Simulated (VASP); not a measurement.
# SrMg (Pm-3m) in VASP: further runs

The runs below take SrMg through relaxation of cell and atoms, with PBEsol.

All numbers are computed with VASP 6.6.1; they aren't measurements. Logs are shortened: lines on timing, memory, paths and dates and some standing lists are left out, and cuts for length are marked.

## (1) The cell of the first run

It takes space group Pm-3m (No. 221, cubic). The conventional cell has a = 4.132 Å, b = 4.132 Å, c = 4.132 Å, α = 90.00°, β = 90.00°, γ = 90.00°. Sr (site symmetry m-3m) has 8 Mg at 3.58 Å and 6 Sr at 4.13 Å within 4.7 Å. Mg (site symmetry m-3m) has 8 Sr at 3.58 Å and 6 Mg at 4.13 Å within 4.7 Å.

## (2) Relaxation of cell and atoms, PBEsol, target pressure 4 GPa, at which the enthalpy is minimised

Contents of INCAR:

```
PREC = Accurate
ENCUT = 600
EDIFF = 1E-7
ISMEAR = -1
SIGMA = 0.1
LREAL = False
LASPH = True
NELM = 80
ALGO = Normal
ISIF = 3
LWAVE = False
LCHARG = False
GGA = PS
IBRION = 2
NSW = 100
EDIFFG = -0.002
PSTRESS = 40.0
```

Contents of KPOINTS:

```
regular mesh
0
Gamma
  12 12 12
```

Contents of POSCAR:

```
SrMg
1.0
    4.1317823837      0.0000000000      0.0000000000
    0.0000000000      4.1317823837      0.0000000000
    0.0000000000      0.0000000000      4.1317823837
Sr Mg
1 1
Direct
    0.5000000000      0.5000000000      0.5000000000
    0.0000000000      0.0000000000      0.0000000000
```

Potentials or basis: VASP PAW PBE potentials, release 64 (Sr_sv, Mg).

Launch:

```
cat potpaw_PBE.64/Sr_sv/POTCAR potpaw_PBE.64/Mg/POTCAR > POTCAR
mpirun -np 1 vasp_std > vasp.out
```

OUTCAR:

```text
PREC = Accurate
   ENCUT = 600
   EDIFF = 1E-7
   ISMEAR = -1
   LREAL = False
   LASPH = True
   NELM = 80
   ISIF = 3
   GGA = PS
   IBRION = 2
   NSW = 100
   EDIFFG = -0.002
   PSTRESS = 40.0

 ion  position               nearest neighbor table
   1  0.500  0.500  0.500-   2 3.58   2 3.58   2 3.58   2 3.58   2 3.58   2 3.58   2 3.58   2 3.58

   2  0.000  0.000  0.000-   1 3.58   1 3.58   1 3.58   1 3.58   1 3.58   1 3.58   1 3.58   1 3.58

  LATTYP: Found a simple cubic cell.
 ALAT       =     4.1317823837

  Lattice vectors:

 A1 = (   4.1317823837,   0.0000000000,   0.0000000000)
 A2 = (   0.0000000000,   4.1317823837,   0.0000000000)
 A3 = (   0.0000000000,   0.0000000000,   4.1317823837)

Analysis of symmetry for initial positions (statically):
=====================================================================
 Subroutine PRICEL returns:
 Original cell was already a primitive cell.

 Routine SETGRP: Setting up the symmetry group for a
 simple cubic supercell.

 Subroutine GETGRP returns: Found 48 space group operations
 (whereof 48 operations were pure point group operations)
 out of a pool of 48 trial point group operations.

The static configuration has the point symmetry O_h .

Analysis of symmetry for dynamics (positions and initial velocities):
=====================================================================
 Subroutine PRICEL returns:
 Original cell was already a primitive cell.

 Routine SETGRP: Setting up the symmetry group for a
 simple cubic supercell.

 Subroutine GETGRP returns: Found 48 space group operations
 (whereof 48 operations were pure point group operations)
 out of a pool of 48 trial point group operations.

The dynamic configuration has the point symmetry O_h .

 Subroutine INISYM returns: Found 48 space group operations
 (whereof 48 operations are pure point group operations),
 and found     1 'primitive' translations

----------------------------------------------------------------------------------------

                                     Primitive cell

  volume of cell :      70.5362

  direct lattice vectors                    reciprocal lattice vectors
     4.131782384  0.000000000  0.000000000     0.242026299  0.000000000  0.000000000
     0.000000000  4.131782384  0.000000000     0.000000000  0.242026299  0.000000000
[... 93 lines left out ...]
   POTIM  = 0.5000    time-step for ionic-motion
   TEBEG  =    0.0;   TEEND  =   0.0 temperature during run
   PSTRESS=   40.0 pullay stress
   NELECT =      12.0000    total number of electrons
   NUPDOWN=      -1.0000    fix difference up-down
   EMIN   =  10.00;   EMAX   =-10.00  energy-range for DOS
   EFERMI =   0.00;   METHOD = LEGACY
   ISMEAR =    -1;   SIGMA  =   0.10  broadening in eV -4-tet -1-fermi 0-gaus
   EFERMI_NEDOS =   21; number of points for ismear=-14 and -15
   IALGO  =     38    algorithm
   IMIX   =      4    mixing-type and parameters
     AMIX     =   0.40;   BMIX     =  1.00
     AMIX_MAG =   1.60;   BMIX_MAG =  1.00
  volume/ion in A,a.u.               =      35.27       238.00
  Fermi-wavevector in a.u.,A,eV,Ry     =   0.907119  1.714207 11.195767  0.822866
  Thomas-Fermi vector in A             =   2.030889
   LORBIT       =      0    0 simple, 1 ext, 2 COOP (PROOUT), +10 PAW based schemes
   GGA     = PS    functional components
   LHFCALC =     F    Hartree Fock is set to
   AEXX    =    0.0000 exact exchange contribution
   IVDW    =     0    specifies the selected vdW correction
   LEPSILON=     F    determine dielectric tensor
   LRPA    =     F    only Hartree local field effects (RPA)
 conjugate gradient relaxation of ions
 non-spin polarized calculation
  energy-cutoff  :      600.00
  volume of cell :       70.54
 maximum number of plane-waves:      2375
 NGX is ok and might be reduce to    36
   NGX = 17   NGY = 17   NGZ = 17

--------------------------------------- Ionic step        1  -------------------------------------------

 number of electron      12.0000000 magnetization

 Free energy of the ion-electron system (eV)
  ---------------------------------------------------
  ext. energy  EPLUGINS =         0.00000000
  ---------------------------------------------------
  free energy    TOTEN  =        -3.71281419 eV

  energy without entropy =       -3.65364991  energy(sigma->0) =       -3.68323205

------------------------ aborting loop because EDIFF is reached ----------------------------------------

  FORCE on cell =-STRESS in cart. coord.  units (eV):
  Direction    XX          YY          ZZ          XY          YZ          ZX
  --------------------------------------------------------------------------------------
  -------------------------------------------------------------------------------------
  Total        0.0098925      0.0098925      0.0098925      0.0000000      0.0000000      0.0000000
  in kB        0.2247008      0.2247008      0.2247008      0.0000000      0.0000000      0.0000000
  external PRESSURE =     -39.7752992 kB  Pullay stress =      40.0000000 kB
[... 139 lines left out ...]
--------------------------------------- Ionic step        5  -------------------------------------------

 number of electron      12.0000000 magnetization

 Free energy of the ion-electron system (eV)
  ---------------------------------------------------
  ext. energy  EPLUGINS =         0.00000000
  ---------------------------------------------------
  free energy    TOTEN  =        -3.60597130 eV

  energy without entropy =       -3.55430578  energy(sigma->0) =       -3.58013854

 E-fermi :   2.5465     XC(G=0):  -8.6218

 val. band max:        2.5437950142   @ k =   0.3333   0.3333   0.2500
 cond. band min:       2.5582512393   @ k =   0.2500   0.1667   0.0000
 fundamental gap:      0.0144562251
 Fermi energy:         2.5465432820

 k-point     1 :       0.0000    0.0000    0.0000
  band No.  band energies     occupation
      1     -32.9454      2.00000
      2     -14.9195      2.00000
      3     -14.9195      2.00000
      4     -14.9195      2.00000
      5      -2.6349      2.00000
      6       3.2270      0.00221
      7       3.2270      0.00221
      8       6.9190      0.00000
      9       6.9190      0.00000
     10       6.9190      0.00000
[... 287 lines left out ...]
 k-point    24 :       0.4167    0.3333    0.0000
  band No.  band energies     occupation
      1     -32.9196      2.00000
      2     -15.1468      2.00000
      3     -15.0922      2.00000
      4     -14.8772      2.00000
      5      -0.0499      2.00000
      6       1.6831      1.99964
      7       2.9504      0.03462
      8       4.2301      0.00000
      9       5.5853      0.00000
     10       6.1487      0.00000

 [... further k-points ...]
[... 5 lines left out ...]
  --------------------------------------------------------------------------------------
  -------------------------------------------------------------------------------------
  Total        1.5219004      1.5219004      1.5219004     -0.0000000      0.0000000      0.0000000
  in kB       39.9627300     39.9627300     39.9627300     -0.0000000      0.0000000      0.0000000
  external PRESSURE =      -0.0372700 kB  Pullay stress =      40.0000000 kB
[... 21 lines left out ...]
  energy  without entropy=       -3.5543057808  energy(sigma->0) =       -3.58013854

  enthalpy is  TOTEN    =        -2.0826515938 eV   P V=        1.5233197104

 reached required accuracy - stopping structural energy minimisation
```

OSZICAR:

```text
N       E                     dE             d eps       ncg     rms          rms(c)
DAV:   1     0.512071318775E+02    0.51207E+02   -0.59912E+03  1688   0.109E+03
DAV:   2    -0.135796721477E-01   -0.51221E+02   -0.50321E+02  1882   0.192E+02
DAV:   3    -0.359127540823E+01   -0.35777E+01   -0.35581E+01  2858   0.437E+01
[... 45 lines left out ...]
DAV:   4    -0.360596896922E+01   -0.14623E-05   -0.26294E-05  2816   0.326E-02    0.314E-02
DAV:   5    -0.360597168141E+01   -0.27122E-05   -0.36240E-05  2544   0.340E-02    0.484E-03
DAV:   6    -0.360597142819E+01    0.25323E-06   -0.28366E-07  1784   0.492E-03    0.242E-03
DAV:   7    -0.360597127864E+01    0.14954E-06   -0.10860E-07  1032   0.246E-03    0.476E-04
DAV:   8    -0.360597130426E+01   -0.25614E-07   -0.30949E-08   852   0.150E-03
   5 F= -.20826516E+01 E0= -.20568188E+01  d E =-.283774E-04
```

CONTCAR:

```text
SrMg
   1.00000000000000
     3.9368350402186723   -0.0000000000000000    0.0000000000000000
     0.0000000000000000    3.9368350402186723    0.0000000000000000
     0.0000000000000000   -0.0000000000000000    3.9368350402186723
  Sr              Mg
     1     1
Direct
     0.5000000000000000    0.5000000000000000    0.5000000000000000
     0.0000000000000000    0.0000000000000000    0.0000000000000000

  0.00000000E+00  0.00000000E+00  0.00000000E+00
  0.00000000E+00  0.00000000E+00  0.00000000E+00
```

Wall time 2.8 min (1 thread of AMD EPYC 9R45 (Zen 5), shared host); peak memory 0.25 GiB.

What came out:

```
Free energy                                                : -3.6060 eV
Relaxed volume                                             : 30.51 Å³/atom
Relaxed cell                                               : a = 3.937 Å, b = 3.937 Å, c = 3.937 Å, α = 90.00°, β = 90.00°, γ = 90.00°
Space group after relaxing (to 0.1 Å)                      : Pm-3m (No. 221)
Energy change on relaxing (the run minimises the enthalpy) : +53.4 meV/atom
Ionic steps                                                : 5
Pressure after relaxing                                    : 4.0 GPa
Band gap on the k mesh                                     : zero (bands 6 and 7 overlap by 1.45 eV)
```

Step by step:
| step | energy change (eV) | largest force (eV/Å) | pressure (GPa) | volume (Å³) |
| --- | --- | --- | --- | --- |
| 1 | 0.0000 | 0.0000 | 0.02 | 70.54 |
| 2 | 0.0846 | 0.0000 | 3.47 | 61.97 |
| 3 | 0.1057 | 0.0000 | 3.97 | 61.06 |
| 4 | 0.1102 | 0.0000 | 4.08 | 60.88 |
| 5 | 0.1068 | 0.0000 | 4.00 | 61.02 |

Final structure:
```cif
data_structure
_symmetry_space_group_name_H-M 'P 1'
_symmetry_Int_Tables_number 1
_cell_length_a 3.9368
_cell_length_b 3.9368
_cell_length_c 3.9368
_cell_angle_alpha 90.000
_cell_angle_beta 90.000
_cell_angle_gamma 90.000
_cell_volume 61.02
loop_
_atom_site_label
_atom_site_type_symbol
_atom_site_fract_x
_atom_site_fract_y
_atom_site_fract_z
_atom_site_occupancy
Sr1 Sr 0.50000 0.50000 0.50000 1
Mg1 Mg 0.00000 0.00000 0.00000 1
```

Levels at points of the mesh, in eV from the Fermi level:
```
           k point  band 4  band 5  band 6  band 7  band 8  band 9
(0.00, 0.00, 0.00)  -17.47   -5.18    0.68    0.68    4.37    4.37
(0.50, 0.00, 0.00)  -17.44   -2.62   -2.43    1.69    2.39    2.39
(0.50, 0.50, 0.00)  -17.42   -2.34    0.17    0.17    0.39    3.29
(0.50, 0.50, 0.50)  -17.66   -0.77   -0.77   -0.77    1.16    3.76
```

Caveat: the cell is relaxed towards a set pressure, so the run minimises the enthalpy, not the energy; the PAW data sets were made with another functional, which shifts forces and pressure a little.

## (3) Relaxation of cell and atoms, PBEsol, target pressure 7 GPa, at which the enthalpy is minimised

Contents of INCAR:

```
SYSTEM = SrMg
PREC     = Accurate       ! precision mode
ENCUT    = 600            ! plane-wave cutoff, eV
EDIFF    = 1E-6           ! SCF threshold, eV
ISMEAR   = -1             ! smearing method
SIGMA    = 0.1            ! smearing width, eV
LREAL    = .FALSE.        ! projectors in reciprocal space
LASPH    = .TRUE.         ! aspherical terms in the spheres
NELM     = 100            ! most SCF steps
ALGO     = Normal         ! electronic algorithm
ISIF     = 3              ! what is computed and relaxed
LWAVE    = .FALSE.        ! write WAVECAR
LCHARG   = .FALSE.        ! write CHGCAR
GGA      = PS             ! functional
IBRION   = 2              ! ionic algorithm
NSW      = 100            ! ionic steps
EDIFFG   = -0.002         ! ionic threshold
PSTRESS  = 70.0
```

Contents of KPOINTS:

```
Automatic mesh
0
G
  12 12 12
  0 0 0
```

POSCAR is that of step 2.

Potentials or basis: VASP PAW PBE potentials, release 64 (Sr_sv, Mg).

Launch:

```
cat potpaw_PBE.64/Sr_sv/POTCAR potpaw_PBE.64/Mg/POTCAR > POTCAR
mpirun -np 1 vasp_std > vasp.out
```

It took 5 min on 1 thread of AMD EPYC 9R45 (Zen 5), shared host; peak memory 0.26 GiB.

It converged, with:

| Quantity | Value |
| --- | --- |
| Free energy | -3.4521 eV |
| Relaxed volume | 28.24 Å³/atom |
| Relaxed cell | a = 3.837 Å, b = 3.837 Å, c = 3.837 Å, α = 90.00°, β = 90.00°, γ = 90.00° |
| Space group after relaxing (to 0.1 Å) | Pm-3m (No. 221) |
| Energy change on relaxing (the run minimises the enthalpy) | +130.3 meV/atom |
| Ionic steps | 17 |
| Pressure after relaxing | 7.0 GPa |
| Band gap on the k mesh | zero (bands 6 and 7 overlap by 1.51 eV) |

The path:
| step | energy change (eV) | largest force (eV/Å) | pressure (GPa) | volume (Å³) |
| --- | --- | --- | --- | --- |
| 1 | 0.0000 | 0.0000 | 0.02 | 70.54 |
| 2 | 0.2826 | 0.0000 | 7.42 | 55.99 |
| 3 | 0.2599 | 0.0000 | 7.01 | 56.49 |
| 4 | 0.2486 | 0.0000 | 6.80 | 56.76 |
| 5 | 0.2489 | 0.0000 | 6.80 | 56.75 |
| 6 | 0.2497 | 0.0000 | 6.82 | 56.73 |
| 7 | 0.2497 | 0.0000 | 6.83 | 56.73 |
| 8 | 0.2498 | 0.0000 | 6.83 | 56.73 |
| 9 | 0.2498 | 0.0000 | 6.83 | 56.73 |
| 10 | 0.2500 | 0.0000 | 6.82 | 56.72 |
| 11 | 0.2502 | 0.0000 | 6.82 | 56.72 |
| 12 | 0.2507 | 0.0000 | 6.83 | 56.71 |
| 13 | 0.2518 | 0.0000 | 6.85 | 56.68 |
| 14 | 0.2538 | 0.0000 | 6.91 | 56.63 |
| 15 | 0.2580 | 0.0000 | 6.98 | 56.54 |
| 16 | 0.2589 | 0.0000 | 6.98 | 56.52 |
| 17 | 0.2607 | 0.0000 | 7.00 | 56.48 |

Final structure:
```cif
data_structure
_symmetry_space_group_name_H-M 'P 1'
_symmetry_Int_Tables_number 1
_cell_length_a 3.8367
_cell_length_b 3.8367
_cell_length_c 3.8367
_cell_angle_alpha 90.000
_cell_angle_beta 90.000
_cell_angle_gamma 90.000
_cell_volume 56.48
loop_
_atom_site_label
_atom_site_type_symbol
_atom_site_fract_x
_atom_site_fract_y
_atom_site_fract_z
_atom_site_occupancy
Sr1 Sr 0.50000 0.50000 0.50000 1
Mg1 Mg 0.00000 0.00000 0.00000 1
```

Levels at points of the mesh, in eV from the Fermi level:
```tsv
k point	band 4	band 5	band 6	band 7	band 8	band 9
(0.00, 0.00, 0.00)	-17.32	-5.35	0.58	0.58	4.71	4.71
(0.50, 0.00, 0.00)	-17.28	-2.57	-2.51	1.66	2.46	2.46
(0.50, 0.50, 0.00)	-17.25	-2.46	0.29	0.29	0.41	3.37
(0.50, 0.50, 0.50)	-17.57	-0.90	-0.90	-0.90	1.43	4.11
```

Caveat: the cell is relaxed towards a set pressure, so the run minimises the enthalpy, not the energy; the volume moved by over 15 % at a fixed basis, so the end points are rough; the PAW data sets were made with another functional, which shifts forces and pressure a little.
